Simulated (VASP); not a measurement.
# LaSb in VASP: a series of runs, part 2 of 2

VASP 6.6.1. The steps go on from the part before.

## Step 4: Electric field gradients, PBEsol (volume scaled by 0.99)

Contents of INCAR:

```
PREC     = Accurate       # precision mode
ENCUT    = 520            # plane-wave cutoff, eV
EDIFF    = 1E-8           # SCF threshold, eV
ISMEAR   = -1             # smearing method
SIGMA    = 0.05           # smearing width, eV
LREAL    = False          # projectors in reciprocal space
LASPH    = True           # aspherical terms in the spheres
NELM     = 100            # most SCF steps
ALGO     = Normal         # electronic algorithm
ISIF     = 2              # what is computed and relaxed
LWAVE    = False          # write WAVECAR
LCHARG   = False          # write CHGCAR
GGA      = PS             # functional
LEFG     = True         
NBANDS   = 15             # bands
```

Contents of KPOINTS:

```
regular mesh
0
Gamma
  10 10 10
```

Contents of POSCAR:

```
LaSb
1.0
    0.0000000000      3.2341470761      3.2341470761
    3.2341470761      0.0000000000      3.2341470761
    3.2341470761      3.2341470761      0.0000000000
La Sb
1 1
Direct
    0.0000000000      0.0000000000      0.0000000000
    0.5000000000      0.5000000000      0.5000000000
```

Potentials or basis: VASP PAW PBE potentials, release 64 (La, Sb).

The run is started by

```console
> cat potpaw_PBE.64/La/POTCAR potpaw_PBE.64/Sb/POTCAR > POTCAR
> mpirun -np 1 vasp_std > vasp.out
```

OUTCAR:

```text
PREC = Accurate
   ENCUT = 520
   EDIFF = 1E-8
   ISMEAR = -1
   LREAL = False
   LASPH = True
   NELM = 100
   ISIF = 2
   GGA = PS

 ion  position               nearest neighbor table
   1  0.000  0.000  0.000-   2 3.23   2 3.23   2 3.23   2 3.23   2 3.23   2 3.23
   2  0.500  0.500  0.500-   1 3.23   1 3.23   1 3.23   1 3.23   1 3.23   1 3.23

  LATTYP: Found a face centered cubic cell.
 ALAT       =     6.4682941522

  Lattice vectors:

 A1 = (   0.0000000000,   3.2341470761,   3.2341470761)
 A2 = (   3.2341470761,   0.0000000000,   3.2341470761)
 A3 = (   3.2341470761,   3.2341470761,   0.0000000000)

Analysis of symmetry for initial positions (statically):
=====================================================================
 Subroutine PRICEL returns:
 Original cell was already a primitive cell.

 Routine SETGRP: Setting up the symmetry group for a
 face centered cubic supercell.

 Subroutine GETGRP returns: Found 48 space group operations
 (whereof 48 operations were pure point group operations)
 out of a pool of 48 trial point group operations.

The static configuration has the point symmetry O_h .

Analysis of symmetry for dynamics (positions and initial velocities):
=====================================================================
 Subroutine PRICEL returns:
 Original cell was already a primitive cell.

 Routine SETGRP: Setting up the symmetry group for a
 face centered cubic supercell.

 Subroutine GETGRP returns: Found 48 space group operations
 (whereof 48 operations were pure point group operations)
 out of a pool of 48 trial point group operations.

The dynamic configuration has the point symmetry O_h .
[... 165 lines left out ...]
     10       7.9076      0.00000
     11       7.9076      0.00000
     12       8.6446      0.00000
     13       8.6446      0.00000
     14       8.7157      0.00000
[... 401 lines left out ...]
      2      -9.6435      2.00000
      3      -9.5013      2.00000
      4      -9.4921      2.00000
      5      -1.5977      2.00000
      6       4.5492      2.00000
      7       5.8698      2.00000
      8       6.1594      1.99992
      9       6.9912      0.00302
     10       8.8853      0.00000
     11       8.9188      0.00000
     12       8.9552      0.00000
     13       8.9656      0.00000
     14       9.0702      0.00000
     15       9.2272      0.00000

 [... further k-points ...]
[... 5 lines left out ...]
  --------------------------------------------------------------------------------------
  -------------------------------------------------------------------------------------
  Total       -0.1798287     -0.1798287     -0.1798287      0.0000000     -0.0000000      0.0000000
  in kB       -4.2585364     -4.2585364     -4.2585364      0.0000000     -0.0000000      0.0000000
  external PRESSURE =      -4.2585364 kB  Pullay stress =       0.0000000 kB

 VOLUME and BASIS-vectors are now :
 -----------------------------------------------------------------------------
  energy-cutoff  :      520.00
  volume of cell :       67.66
      direct lattice vectors                 reciprocal lattice vectors
     0.000000000  3.234147076  3.234147076    -0.154600267  0.154600267  0.154600267
     3.234147076  0.000000000  3.234147076     0.154600267 -0.154600267  0.154600267
     3.234147076  3.234147076  0.000000000     0.154600267  0.154600267 -0.154600267

 POSITION                                       TOTAL-FORCE (eV/Angst)
 -----------------------------------------------------------------------------------
      0.00000      0.00000      0.00000         0.000000      0.000000      0.000000
      3.23415      3.23415      3.23415         0.000000      0.000000      0.000000
 -----------------------------------------------------------------------------------
    total drift:                                0.000000      0.000000      0.000000

  FREE ENERGIE OF THE ION-ELECTRON SYSTEM (eV)
  ---------------------------------------------------
  free  energy   TOTEN  =       -12.4121738405 eV

  energy  without entropy=      -12.4101674470  energy(sigma->0) =      -12.41117064

 Electric field gradients (V/A^2)
---------------------------------------------------------------------
 ion       V_xx      V_yy      V_zz      V_xy      V_xz      V_yz
---------------------------------------------------------------------
   1       0.000     0.000    -0.000     0.000     0.000     0.000
   2      -0.000    -0.000    -0.000    -0.000    -0.000    -0.000
---------------------------------------------------------------------

 Electric field gradients after diagonalization (V/A^2)
 (convention: |V_zz| > |V_xx| > |V_yy|)
----------------------------------------------------------------------
 ion       V_xx      V_yy      V_zz     asymmetry (V_yy - V_xx)/ V_zz
----------------------------------------------------------------------
   1      -0.000    -0.000     0.000       0.000
   2       0.000     0.000    -0.000       0.000
----------------------------------------------------------------------

           NMR quadrupolar parameters

 Cq : quadrupolar parameter    Cq=e*Q*V_zz/h
 eta: asymmetry parameters     (V_yy - V_xx)/ V_zz
 Q  : nuclear electric quadrupole moment in mb (millibarn)
----------------------------------------------------------------------
 ion       Cq(MHz)       eta       Q (mb)
----------------------------------------------------------------------
   1       0.000       0.000       1.000
   2      -0.000       0.000       1.000
----------------------------------------------------------------------
```

stdout:

```text
POSCAR found type information on POSCAR LaSb
 POSCAR found :  2 types and       2 ions
 scaLAPACK will be used
 -----------------------------------------------------------------------------
|                                                                             |
|                                                                             |
|     You enforced a specific xc type in the INCAR file but a different       |
|     I HOPE YOU KNOW WHAT YOU ARE DOING!                                     |
|                                                                             |
 -----------------------------------------------------------------------------

 LDA part: xc-table for (Slater+PW92), standard interpolation
 POSCAR, INCAR and KPOINTS ok, starting setup
 FFT: planning ... GRIDC
 FFT: planning ... GRID_SOFT
 FFT: planning ... GRID
 WAVECAR not read
 entering main loop
ion   1

ion   2
```

Wall time 2.3 min (1 thread of Intel Xeon Platinum 8259CL at 2.50GHz (Skylake/Cascade Lake), shared host); peak memory 0.25 GiB.

What came out:

- Free energy: -12.4122 eV
- Pressure: -0.4 GPa
- Band gap on the k mesh: zero (band 8 reaches 6.90 eV, above the bottom of band 9 at 6.40 eV)

Caveat: without QUAD_EFG the Cq values of the log hold for a quadrupole moment of 1 mb, not for the nuclei; the PAW data sets were made with another functional, which shifts forces and pressure a little; spin-orbit coupling is left out, which moves the levels of the heavy elements.

## Step 5: Electric field gradients, PBEsol (volume scaled by 0.99)

Contents of INCAR:

```
SYSTEM = LaSb
PREC     = Accurate       ! precision mode
ENCUT    = 520            ! plane-wave cutoff, eV
EDIFF    = 1E-8           ! SCF threshold, eV
ISMEAR   = -1             ! smearing method
SIGMA    = 0.05           ! smearing width, eV
LREAL    = .FALSE.        ! projectors in reciprocal space
LASPH    = .TRUE.         ! aspherical terms in the spheres
NELM     = 80             ! most SCF steps
ALGO     = Normal         ! electronic algorithm
ISIF     = 2              ! what is computed and relaxed
LWAVE    = .FALSE.        ! write WAVECAR
LCHARG   = .FALSE.        ! write CHGCAR
GGA      = PS             ! functional
LEFG     = .TRUE.       
NBANDS   = 15             ! bands
```

Contents of KPOINTS:

```
Automatic mesh
0
G
  10 10 10
  0 0 0
```

POSCAR is that of step 4.

Potentials or basis: VASP PAW PBE potentials, release 64 (La, Sb).

The run is started by

```console
> cat potpaw_PBE.64/La/POTCAR potpaw_PBE.64/Sb/POTCAR > POTCAR
> mpirun -np 1 vasp_std > vasp.out
```

OUTCAR:

```text
SYSTEM = LaSb
   PREC = Accurate
   ENCUT = 520
   EDIFF = 1E-8
   ISMEAR = -1
   LREAL = .FALSE.
   LASPH = .TRUE.
   NELM = 80
   ISIF = 2
   GGA = PS

 ion  position               nearest neighbor table
   1  0.000  0.000  0.000-   2 3.23   2 3.23   2 3.23   2 3.23   2 3.23   2 3.23
   2  0.500  0.500  0.500-   1 3.23   1 3.23   1 3.23   1 3.23   1 3.23   1 3.23

  LATTYP: Found a face centered cubic cell.
 ALAT       =     6.4682941522

  Lattice vectors:

 A1 = (   0.0000000000,   3.2341470761,   3.2341470761)
 A2 = (   3.2341470761,   0.0000000000,   3.2341470761)
 A3 = (   3.2341470761,   3.2341470761,   0.0000000000)

Analysis of symmetry for initial positions (statically):
=====================================================================
 Subroutine PRICEL returns:
 Original cell was already a primitive cell.

 Routine SETGRP: Setting up the symmetry group for a
 face centered cubic supercell.

[... 621 lines left out ...]
      direct lattice vectors                 reciprocal lattice vectors
     0.000000000  3.234147076  3.234147076    -0.154600267  0.154600267  0.154600267
     3.234147076  0.000000000  3.234147076     0.154600267 -0.154600267  0.154600267
     3.234147076  3.234147076  0.000000000     0.154600267  0.154600267 -0.154600267

 POSITION                                       TOTAL-FORCE (eV/Angst)
 -----------------------------------------------------------------------------------
      0.00000      0.00000      0.00000         0.000000      0.000000      0.000000
      3.23415      3.23415      3.23415         0.000000      0.000000      0.000000
 -----------------------------------------------------------------------------------
    total drift:                                0.000000      0.000000      0.000000

  FREE ENERGIE OF THE ION-ELECTRON SYSTEM (eV)
  ---------------------------------------------------
  free  energy   TOTEN  =       -12.4121738405 eV

  energy  without entropy=      -12.4101674470  energy(sigma->0) =      -12.41117064

 Electric field gradients (V/A^2)
---------------------------------------------------------------------
 ion       V_xx      V_yy      V_zz      V_xy      V_xz      V_yz
---------------------------------------------------------------------
   1       0.000     0.000    -0.000     0.000     0.000     0.000
   2      -0.000    -0.000    -0.000    -0.000    -0.000    -0.000
---------------------------------------------------------------------

 Electric field gradients after diagonalization (V/A^2)
 (convention: |V_zz| > |V_xx| > |V_yy|)
----------------------------------------------------------------------
 ion       V_xx      V_yy      V_zz     asymmetry (V_yy - V_xx)/ V_zz
----------------------------------------------------------------------
   1      -0.000    -0.000     0.000       0.000
   2       0.000     0.000    -0.000       0.000
----------------------------------------------------------------------

           NMR quadrupolar parameters

 Cq : quadrupolar parameter    Cq=e*Q*V_zz/h
 eta: asymmetry parameters     (V_yy - V_xx)/ V_zz
 Q  : nuclear electric quadrupole moment in mb (millibarn)
----------------------------------------------------------------------
 ion       Cq(MHz)       eta       Q (mb)
----------------------------------------------------------------------
   1       0.000       0.000       1.000
   2      -0.000       0.000       1.000
----------------------------------------------------------------------
```

stdout:

```text
POSCAR found type information on POSCAR LaSb
 POSCAR found :  2 types and       2 ions
 scaLAPACK will be used
 -----------------------------------------------------------------------------
|                                                                             |
|                                                                             |
|     You enforced a specific xc type in the INCAR file but a different       |
|     I HOPE YOU KNOW WHAT YOU ARE DOING!                                     |
|                                                                             |
 -----------------------------------------------------------------------------

 LDA part: xc-table for (Slater+PW92), standard interpolation
 POSCAR, INCAR and KPOINTS ok, starting setup
 FFT: planning ... GRIDC
 FFT: planning ... GRID_SOFT
 FFT: planning ... GRID
 WAVECAR not read
 entering main loop
ion   1

ion   2
```

It took 1.7 min on 1 thread of Intel Xeon Platinum 8259CL at 2.50GHz (Skylake/Cascade Lake), shared host; peak memory 0.25 GiB.

What came out:

| Quantity | Value |
| --- | --- |
| Free energy | -12.4122 eV |
| Pressure | -0.4 GPa |
| Band gap on the k mesh | zero (band 8 reaches 6.90 eV, above the bottom of band 9 at 6.40 eV) |

Caveat: without QUAD_EFG the Cq values of the log hold for a quadrupole moment of 1 mb, not for the nuclei; the PAW data sets were made with another functional, which shifts forces and pressure a little; spin-orbit coupling is left out, which moves the levels of the heavy elements.

## Step 6: Overview

```tsv
cell	gap on the mesh (eV)	pressure (GPa)
a = 4.543, b = 4.543, c = 4.589 Å, angles 59.7, 59.7, 60.7°, 2 atoms	none	0.2
a = 4.558 Å, angles 60.0°, 2 atoms	none	0.1
a = 4.574 Å, angles 60.0°, 2 atoms	none	-0.4
```

Alike in all rows: task electric field gradients; level PBEsol; potentials or basis VASP PAW PBE potentials, release 64 (La, Sb); no spin polarisation; k mesh 10 × 10 × 10; cutoff (eV) 520; smearing fermi-dirac 0.05 eV.

Caveats: the PAW data sets were made with another functional, which shifts forces and pressure a little; spin-orbit coupling is left out, which moves the levels of the heavy elements.

Absolute energies hang on the potentials; compare differences alone.
